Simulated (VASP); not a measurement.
# TiW8C8 in VASP: notebook

Runs on TiW8C8. Level: PBE. Tasks: single point.

Everything below comes from runs of VASP 6.6.1. Logs are shortened: lines on timing, memory, paths and dates and some standing lists are left out, and cuts for length are marked.

### Step 1. The cell of the first run

The cell holds a slab with vacuum, 17 atoms: a = 5.803 Å, b = 5.803 Å, c = 17.243 Å, α = 90.00°, β = 90.00°, γ = 120.00°.

### Step 2. Single point, PBE

Contents of INCAR:

```
PREC     = Accurate       # precision mode
ENCUT    = 520            # plane-wave cutoff, eV
EDIFF    = 1E-6           # SCF threshold, eV
ISMEAR   = 0              # smearing method
SIGMA    = 0.05           # smearing width, eV
LREAL    = Auto         
LASPH    = T              # aspherical terms in the spheres
NELM     = 80             # most SCF steps
ALGO     = Normal         # electronic algorithm
ISIF     = 2              # what is computed and relaxed
LWAVE    = F              # write WAVECAR
LCHARG   = F              # write CHGCAR
GGA      = PE             # functional
NBANDS   = 92             # bands
```

Contents of KPOINTS:

```
Automatic mesh
0
Gamma
  4 4 1
```

Contents of POSCAR:

```
TiW8C8
1.0
    5.8034000000      0.0000000000      0.0000000000
   -2.9017000000      5.0258920000      0.0000000000
    0.0000000000      0.0000000000     17.2429000000
W C Ti
8 8 1
Direct
    0.0000000000      0.0000000000      0.0579948849
    0.0057710289      0.0018150012      0.2255059184
    0.0000000000      0.5000000000      0.0579948849
    0.0056701546      0.4985946773      0.2249307251
    0.5000000000      0.0000000000      0.0579948849
    0.5046340227     -0.0003714763      0.2173610008
    0.5000000000      0.5000000000      0.0579948849
    0.5019079627      0.4981985287      0.2263054939
    0.3334758964      0.1679584440      0.1350561680
    0.3478860858      0.1563215047      0.2983485377
    0.3335860907      0.6638568835      0.1346888864
    0.3449792221      0.6810615907      0.2976821764
    0.8369909383      0.1675473727      0.1342899396
    0.8308947437      0.1631573062      0.2970006205
    0.8337783943      0.6664253828      0.1362102663
    0.8432910314      0.6672244449      0.2896377060
    0.5219197578      1.0010601103      0.3657238632
```

Potentials or basis: VASP PAW PBE potentials, release 64 (W_sv, C, Ti_sv).

The run is started by

```console
$ cat potpaw_PBE.64/W_sv/POTCAR potpaw_PBE.64/C/POTCAR potpaw_PBE.64/Ti_sv/POTCAR > POTCAR
$ mpirun -np 1 vasp_std > vasp.out
```

OUTCAR:

```text
PREC = Accurate
   ENCUT = 520
   EDIFF = 1E-6
   ISMEAR = 0
   LREAL = Auto
   LASPH = T
   NELM = 80
   ISIF = 2
   GGA = PE

 ion  position               nearest neighbor table
   1  0.000  0.000  0.058-  13 2.12   9 2.14  15 2.15   2 2.89   5 2.90   5 2.90   3 2.90   3 2.90
                             7 2.90   7 2.90
   2  0.006  0.002  0.226-  16 2.01  14 2.09  10 2.13   9 2.27  15 2.28  13 2.30   8 2.88   4 2.88
                             1 2.89   6 2.90   6 2.91   4 2.92   8 2.92
   3  0.000  0.500  0.058-  13 2.13  11 2.14  15 2.15   4 2.88   7 2.90   7 2.90   5 2.90   1 2.90
                             1 2.90   5 2.90
   4  0.006  0.499  0.225-  16 2.00  14 2.09  12 2.12  11 2.27  13 2.28  15 2.29   3 2.88   8 2.88
                             2 2.88   6 2.90   6 2.90   2 2.92   8 2.92
   5  0.500  0.000  0.058-   9 2.14  13 2.14  11 2.15   6 2.75   1 2.90   1 2.90   3 2.90   7 2.90
                             7 2.90   3 2.90
   6  0.505  1.000  0.217-  10 2.11  12 2.12  14 2.14  13 2.20  11 2.21   9 2.22  17 2.56   5 2.75
                             4 2.90   4 2.90   2 2.90   2 2.91   8 2.91   8 2.91
   7  0.500  0.500  0.058-  11 2.12   9 2.13  15 2.15   3 2.90   3 2.90   1 2.90   5 2.90   5 2.90
                             1 2.90   8 2.90
   8  0.502  0.498  0.226-  16 2.03  12 2.11  10 2.12  15 2.28   9 2.29  11 2.31   2 2.88   4 2.88
                             7 2.90   6 2.91   6 2.91   4 2.92   2 2.92
   9  0.333  0.168  0.135-   7 2.13   1 2.14   5 2.14   6 2.22   2 2.27   8 2.29
  10  0.348  0.156  0.298-  17 2.02   6 2.11   8 2.12   2 2.13
  11  0.334  0.664  0.135-   7 2.12   3 2.14   5 2.15   6 2.21   4 2.27   8 2.31
  12  0.345  0.681  0.298-  17 1.99   8 2.11   6 2.12   4 2.12
  13  0.837  0.168  0.134-   1 2.12   3 2.13   5 2.14   6 2.20   4 2.28   2 2.30
  14  0.831  0.163  0.297-  17 1.95   2 2.09   4 2.09   6 2.14
  15  0.834  0.666  0.136-   3 2.15   1 2.15   7 2.15   8 2.28   2 2.28   4 2.29
  16  0.843  0.667  0.290-   4 2.00   2 2.01   8 2.03
  17  0.522  0.001  0.366-  14 1.95  12 1.99  10 2.02   6 2.56

  LATTYP: Found a hexagonal cell.
 ALAT       =     5.8034000000
 C/A-ratio  =     2.9711720715

  Lattice vectors:

 A1 = (   5.8034000000,   0.0000000000,   0.0000000000)
 A2 = (  -2.9017000000,   5.0258920000,   0.0000000000)
 A3 = (   0.0000000000,   0.0000000000,  17.2429000000)

Analysis of symmetry for initial positions (statically):
=====================================================================
 Subroutine PRICEL returns:
 Original cell was already a primitive cell.

 Routine SETGRP: Setting up the symmetry group for a
 hexagonal supercell.

 Subroutine GETGRP returns: Found  1 space group operations
 (whereof  1 operations were pure point group operations)
 out of a pool of 24 trial point group operations.

The static configuration has the point symmetry C_1 .

Analysis of symmetry for dynamics (positions and initial velocities):
=====================================================================
 Subroutine PRICEL returns:
 Original cell was already a primitive cell.

 Routine SETGRP: Setting up the symmetry group for a
 hexagonal supercell.

 Subroutine GETGRP returns: Found  1 space group operations
 (whereof  1 operations were pure point group operations)
 out of a pool of 24 trial point group operations.

The dynamic configuration has the point symmetry C_1 .

 Subroutine INISYM returns: Found  1 space group operations
 (whereof  1 operations are pure point group operations),
 and found     1 'primitive' translations

----------------------------------------------------------------------------------------

                                     Primitive cell

  volume of cell :     502.9282

  direct lattice vectors                    reciprocal lattice vectors
     5.803400000  0.000000000  0.000000000     0.172312782  0.099484828  0.000000000
    -2.901700000  5.025892000  0.000000000     0.000000000  0.198969656  0.000000000
     0.000000000  0.000000000 17.242900000     0.000000000  0.000000000  0.057994885

  length of vectors
     5.803400000  5.803400149 17.242900000     0.198969661  0.198969656  0.057994885

  position of ions in fractional coordinates (direct lattice)
     0.000000000  0.000000000  0.057994885
     0.005771029  0.001815001  0.225505918
     0.000000000  0.500000000  0.057994885
     0.005670155  0.498594677  0.224930725
     0.500000000  0.000000000  0.057994885
     0.504634023  0.999628524  0.217361001
[... 9 lines left out ...]
     0.843291031  0.667224445  0.289637706
     0.521919758  0.001060110  0.365723863

  ion indices of the primitive-cell ions
   primitive index   ion index
                 1           1
                 2           2
                 3           3
                 4           4
                 5           5
                 6           6
[... 9 lines left out ...]
                16          16
                17          17

----------------------------------------------------------------------------------------

 KPOINTS: Automatic mesh

Automatic generation of k-mesh.
 Grid dimensions read from file:
 generate k-points for:    4    4    1

 Generating k-lattice:

  Cartesian coordinates                     Fractional coordinates (reciprocal lattice)
     0.043078196  0.024871207  0.000000000     0.250000000  0.000000000  0.000000000
     0.000000000  0.049742414  0.000000000     0.000000000  0.250000000  0.000000000
     0.000000000  0.000000000  0.057994885     0.000000000  0.000000000  1.000000000

  Length of vectors
     0.049742415  0.049742414  0.057994885

  Shift w.r.t. Gamma in fractional coordinates (k-lattice)
     0.000000000  0.000000000  0.000000000

 Subroutine IBZKPT returns following result:
 ===========================================

 Found     10 irreducible k-points:

 Following reciprocal coordinates:
            Coordinates               Weight
  0.000000  0.000000  0.000000      1.000000
  0.250000 -0.000000  0.000000      2.000000
  0.000000  0.250000  0.000000      2.000000
 -0.250000  0.250000  0.000000      2.000000
  0.500000 -0.000000  0.000000      1.000000
  0.000000  0.500000  0.000000      1.000000
  0.500000  0.500000  0.000000      1.000000
  0.250000  0.250000  0.000000      2.000000
 -0.250000  0.500000  0.000000      2.000000
  0.500000  0.250000  0.000000      2.000000
   k-points           NKPTS =     10   k-points in BZ     NKDIM =     10   number of bands    NBANDS=     92
   number of dos      NEDOS =    301   number of ions     NIONS =     17
   total plane-waves  NPLWV = 294912
   dimension x,y,z NGX =    48 NGY =   48 NGZ =  128
   dimension x,y,z NGXF=    96 NGYF=   96 NGZF=  256
   ions per type =               8   8   1
   NGX,Y,Z   is equivalent  to a cutoff of  13.75, 13.75, 12.34 a.u.
   NGXF,Y,Z  is equivalent  to a cutoff of  27.50, 27.50, 24.68 a.u.
 SYSTEM =  unknown system
   PREC   = accura    normal or accurate (medium, high low for compatibility)
   ISTART =      0    job   : 0-new  1-cont  2-samecut
   ICHARG =      2    charge: 1-file 2-atom 10-const
   ISPIN  =      1    spin polarized calculation?
   LNONCOLLINEAR =      F non collinear calculations
   LSORBIT =      F    spin-orbit coupling
   LASPH  =      T    aspherical Exc in radial PAW
   ENCUT  =  520.0 eV  38.22 Ry    6.18 a.u.  10.79 10.79 32.06*2*pi/ulx,y,z
   NELM   =     80;   NELMIN=  2; NELMDL= -5     # of ELM steps
   EDIFF  = 0.1E-05   stopping-criterion for ELM
   LREAL  =      T    real-space projection
   EDIFFG = 0.1E-04   stopping-criterion for IOM
   NSW    =      0    number of steps for IOM
   IBRION =     -1    ionic relax: 0-MD 1-quasi-New 2-CG
   NFREE  =      0    steps in history (QN), initial steepest desc. (CG)
   ISIF   =      2    stress and relaxation
   ISYM   =      2    0-nonsym 1-usesym 2-fastsym
   POTIM  = 0.5000    time-step for ionic-motion
   TEBEG  =    0.0;   TEEND  =   0.0 temperature during run
   PSTRESS=    0.0 pullay stress
   NELECT =     156.0000    total number of electrons
   NUPDOWN=      -1.0000    fix difference up-down
   EMIN   =  10.00;   EMAX   =-10.00  energy-range for DOS
   EFERMI =   0.00;   METHOD = LEGACY
   ISMEAR =     0;   SIGMA  =   0.05  broadening in eV -4-tet -1-fermi 0-gaus
   EFERMI_NEDOS =   21; number of points for ismear=-14 and -15
   IALGO  =     38    algorithm
   IMIX   =      4    mixing-type and parameters
     AMIX     =   0.40;   BMIX     =  1.00
     AMIX_MAG =   1.60;   BMIX_MAG =  1.00
  volume/ion in A,a.u.               =      29.58       199.64
  Fermi-wavevector in a.u.,A,eV,Ry     =   1.108190  2.094176 16.709123  1.228086
  Thomas-Fermi vector in A             =   2.244714
   LORBIT       =      0    0 simple, 1 ext, 2 COOP (PROOUT), +10 PAW based schemes
   GGA     = PE    functional components
   LHFCALC =     F    Hartree Fock is set to
   AEXX    =    0.0000 exact exchange contribution
   IVDW    =     0    specifies the selected vdW correction
   LEPSILON=     F    determine dielectric tensor
   LRPA    =     F    only Hartree local field effects (RPA)
 non-spin polarized calculation
 Gauss-broadening in eV      SIGMA  =   0.05
  energy-cutoff  :      520.00
  volume of cell :      502.93
 maximum number of plane-waves:     13568
 NGX is ok and might be reduce to    48
   NGX = 21   NGY = 21   NGZ = 65

 number of electron     155.9999993 magnetization

 Free energy of the ion-electron system (eV)
  ---------------------------------------------------
  ext. energy  EPLUGINS =         0.00000000
  ---------------------------------------------------
  free energy    TOTEN  =      -172.78373237 eV

  energy without entropy =     -172.77255524  energy(sigma->0) =     -172.77814381

 E-fermi :   1.5372     XC(G=0):  -6.1711

 val. band max:        1.5355861347   @ k =   0.5000  -0.0000   0.0000
 cond. band min:       1.5436381744   @ k =   0.0000   0.2500   0.0000
 fundamental gap:      0.0080520398
 Fermi energy:         1.5372318468

 k-point     1 :       0.0000    0.0000    0.0000
  band No.  band energies     occupation
      1     -72.3551      2.00000
      2     -72.3247      2.00000
      3     -72.3050      2.00000
      4     -72.3022      2.00000
      5     -72.2747      2.00000
      6     -72.2697      2.00000
[... 919 lines left out ...]
     89       3.6460      0.00000
     90       3.8693      0.00000
 [bands above 90 left out]

------------------------ aborting loop because EDIFF is reached ----------------------------------------

  FORCE on cell =-STRESS in cart. coord.  units (eV):
  Direction    XX          YY          ZZ          XY          YZ          ZX
  --------------------------------------------------------------------------------------
  -------------------------------------------------------------------------------------
  Total        2.4507566      2.7514891      0.6509746     -0.8302260      0.0344044     -1.6508268
  in kB        7.8073708      8.7654135      2.0738086     -2.6448494      0.1096020     -5.2590357
  external PRESSURE =       6.2155310 kB  Pullay stress =       0.0000000 kB

 VOLUME and BASIS-vectors are now :
 -----------------------------------------------------------------------------
  energy-cutoff  :      520.00
  volume of cell :      502.93
      direct lattice vectors                 reciprocal lattice vectors
     5.803400000  0.000000000  0.000000000     0.172312782  0.099484828  0.000000000
    -2.901700000  5.025892000  0.000000000     0.000000000  0.198969656  0.000000000
     0.000000000  0.000000000 17.242900000     0.000000000  0.000000000  0.057994885

 POSITION                                       TOTAL-FORCE (eV/Angst)
 -----------------------------------------------------------------------------------
      0.00000      0.00000      1.00000         0.125345     -0.034976      0.257707
      0.02823      0.00912      3.88838        -0.013503      0.020623     -0.012473
     -1.45085      2.51295      1.00000         0.046506      0.035683      0.218064
     -1.41387      2.50588      3.87846         0.009624     -0.004940     -0.001749
      2.90170      0.00000      1.00000         0.054839     -0.007415     -0.982776
      0.02797      5.02403      3.74793        -0.004833      0.004327     -0.017803
[... 9 lines left out ...]
      2.95787      3.35340      4.99419         0.023470      0.029089      0.098904
      3.02583      0.00533      6.30614        -0.317416     -0.068004     -0.022604
 -----------------------------------------------------------------------------------
    total drift:                               -0.003060     -0.007154     -0.001793

  FREE ENERGIE OF THE ION-ELECTRON SYSTEM (eV)
  ---------------------------------------------------
  free  energy   TOTEN  =      -172.7837323748 eV

  energy  without entropy=     -172.7725552375  energy(sigma->0) =     -172.77814381
```

Run time: 53 min. Hardware: 1 thread of Intel Xeon 8259CL, shared host; peak memory 0.79 GiB.

Results:

```
Free energy            : -172.7837 eV
Largest force          : 0.984 eV/Å
Band gap on the k mesh : zero (bands 78 and 79 overlap by 0.62 eV)
```

Forces in eV/Å, atoms in the order of the input:
```
W    0.125 -0.035  0.258
W   -0.014  0.021 -0.012
W    0.047  0.036  0.218
W    0.010 -0.005 -0.002
W    0.055 -0.007 -0.983
W   -0.005  0.004 -0.018
W    0.078 -0.037  0.305
W   -0.006  0.011 -0.040
C   -0.003  0.012 -0.005
C   -0.016  0.052  0.049
C    0.009 -0.006  0.004
C    0.035  0.002  0.058
C    0.007  0.006  0.001
C   -0.034 -0.019  0.086
C    0.003  0.004  0.005
C    0.023  0.029  0.099
Ti  -0.317 -0.068 -0.023
```

Caveat: there is no dipole correction, which matters where the two faces differ; spin-orbit coupling is left out, which moves the levels of the heavy elements.

### Step 3. Single point, PBE

Contents of INCAR:

```
SYSTEM = TiW8C8
ALGO = Normal
EDIFF = 1E-6
ENCUT = 520
GGA = PE
ISIF = 2
ISMEAR = 0
LASPH = .True.
LCHARG = .True.
LELF = .True.
LREAL = Auto
LVHAR = .True.
LWAVE = .False.
NBANDS = 92
NELM = 60
PREC = Accurate
SIGMA = 0.05
```

Contents of KPOINTS:

```
k-points
0
Gamma
  4 4 1
  0 0 0
```

Contents of POSCAR:

```
TiW8C8
1.0
    5.8034000000      0.0000000000      0.0000000000
   -2.9017000000      5.0258920000      0.0000000000
    0.0000000000      0.0000000000     17.2429000000
W C Ti
8 8 1
Direct
    0.0000000000      0.0000000000      0.0579949000
   -0.0016591452      0.0016776927      0.2235891293
    0.0000000000      0.5000000000      0.0579949000
   -0.0016984833      0.4960956594      0.2235887801
    0.5000000000      0.0000000000      0.0579949000
    0.5039271829      0.0017210680      0.2235898412
    0.5000000000      0.5000000000      0.0579949000
    0.5001892907      0.4998316885      0.2238259827
    0.3341007027      0.1680097281      0.1354365649
    0.3326540246      0.1645448842      0.2971887155
    0.3341160951      0.6658868779      0.1354387060
    0.3326027340      0.6674360800      0.2971807988
    0.8334133085      0.1666061960      0.1322246694
    0.8335854632      0.1664401884      0.2887641283
    0.8319985442      0.6658986771      0.1354366785
    0.8354932367      0.6673823442      0.2971881321
    0.1669056821      0.8331279420      0.3557446034
```

Potentials or basis: VASP PAW PBE potentials, release 64 (W_sv, C, Ti_sv).

The run is started by

```console
$ cat potpaw_PBE.64/W_sv/POTCAR potpaw_PBE.64/C/POTCAR potpaw_PBE.64/Ti_sv/POTCAR > POTCAR
$ mpirun -np 1 vasp_std > vasp.out
```

OUTCAR:

```text
SYSTEM = TiW8C8
   EDIFF = 1E-6
   ENCUT = 520
   GGA = PE
   ISIF = 2
   ISMEAR = 0
   LASPH = .True.
   LREAL = Auto
   NELM = 60
   PREC = Accurate

 ion  position               nearest neighbor table
   1  0.000  0.000  0.058-  13 2.11   9 2.15  15 2.15   2 2.86   5 2.90   5 2.90   3 2.90   3 2.90
                             7 2.90   7 2.90
   2  0.998  0.002  0.224-  14 2.00  16 2.11  10 2.11   9 2.27  15 2.27  13 2.29  17 2.84   1 2.86
                             6 2.87   4 2.87   8 2.90   8 2.90   4 2.93   6 2.93
   3  0.000  0.500  0.058-  13 2.11  15 2.14  11 2.15   4 2.86   7 2.90   7 2.90   5 2.90   1 2.90
                             1 2.90   5 2.90
[... 1165 lines left out ...]
  in kB       15.6978960     15.6332861      2.4432496     -0.0596037      0.1557590     -0.2997805
  external PRESSURE =      11.2581439 kB  Pullay stress =       0.0000000 kB

 VOLUME and BASIS-vectors are now :
 -----------------------------------------------------------------------------
  energy-cutoff  :      520.00
  volume of cell :      502.93
      direct lattice vectors                 reciprocal lattice vectors
     5.803400000  0.000000000  0.000000000     0.172312782  0.099484828  0.000000000
    -2.901700000  5.025892000  0.000000000     0.000000000  0.198969656  0.000000000
     0.000000000  0.000000000 17.242900000     0.000000000  0.000000000  0.057994885

 POSITION                                       TOTAL-FORCE (eV/Angst)
 -----------------------------------------------------------------------------------
      0.00000      0.00000      1.00000         0.175375     -0.101053     -0.054478
      5.78890      0.00843      3.85532         0.001236     -0.000369     -0.004470
     -1.45085      2.51295      1.00000         0.006324      0.190363     -0.054262
      4.35402      2.49332      3.85532         0.000842      0.005556     -0.007425
      2.90170      0.00000      1.00000        -0.161328     -0.100107     -0.053810
      2.91950      0.00865      3.85534        -0.004440     -0.003172     -0.008193
[... 9 lines left out ...]
      2.91216      3.35419      5.12439        -0.015134     -0.002140      0.044518
     -1.44887      4.18721      6.13407        -0.003386      0.001200      0.047905
 -----------------------------------------------------------------------------------
    total drift:                               -0.008834      0.004364      0.019433

  FREE ENERGIE OF THE ION-ELECTRON SYSTEM (eV)
  ---------------------------------------------------
  free  energy   TOTEN  =      -174.1035924785 eV

  energy  without entropy=     -174.0802951819  energy(sigma->0) =     -174.09194383
```

Wall time 33 min (1 thread of Intel Xeon Platinum 8259CL at 2.50GHz (Skylake/Cascade Lake), shared host); peak memory 0.78 GiB.

What came out:

```yaml
Free_energy: -174.1036 eV
Largest_force: 0.210 eV/Å
Band_gap_on_the_k_mesh: zero (bands 78 and 79 overlap by 0.53 eV)
```

Forces on the atoms (eV/Å):
```
W    0.175 -0.101 -0.054
W    0.001  0.000 -0.004
W    0.006  0.190 -0.054
W    0.001  0.006 -0.007
W   -0.161 -0.100 -0.054
W   -0.004 -0.003 -0.008
W    0.006 -0.003 -0.060
W   -0.003  0.002  0.010
C    0.002 -0.007 -0.007
C   -0.006  0.013  0.044
C   -0.006  0.004 -0.007
C    0.005 -0.003  0.045
C   -0.002  0.001  0.004
C   -0.002  0.001  0.069
C    0.007  0.003 -0.007
C   -0.015 -0.002  0.045
Ti  -0.003  0.001  0.048
```

Caveat: there is no dipole correction, which matters where the two faces differ; spin-orbit coupling is left out, which moves the levels of the heavy elements.

(Part 1 of 2 ends here.)

The gap in the log of VASP goes by the Fermi energy; the results here count the filled bands.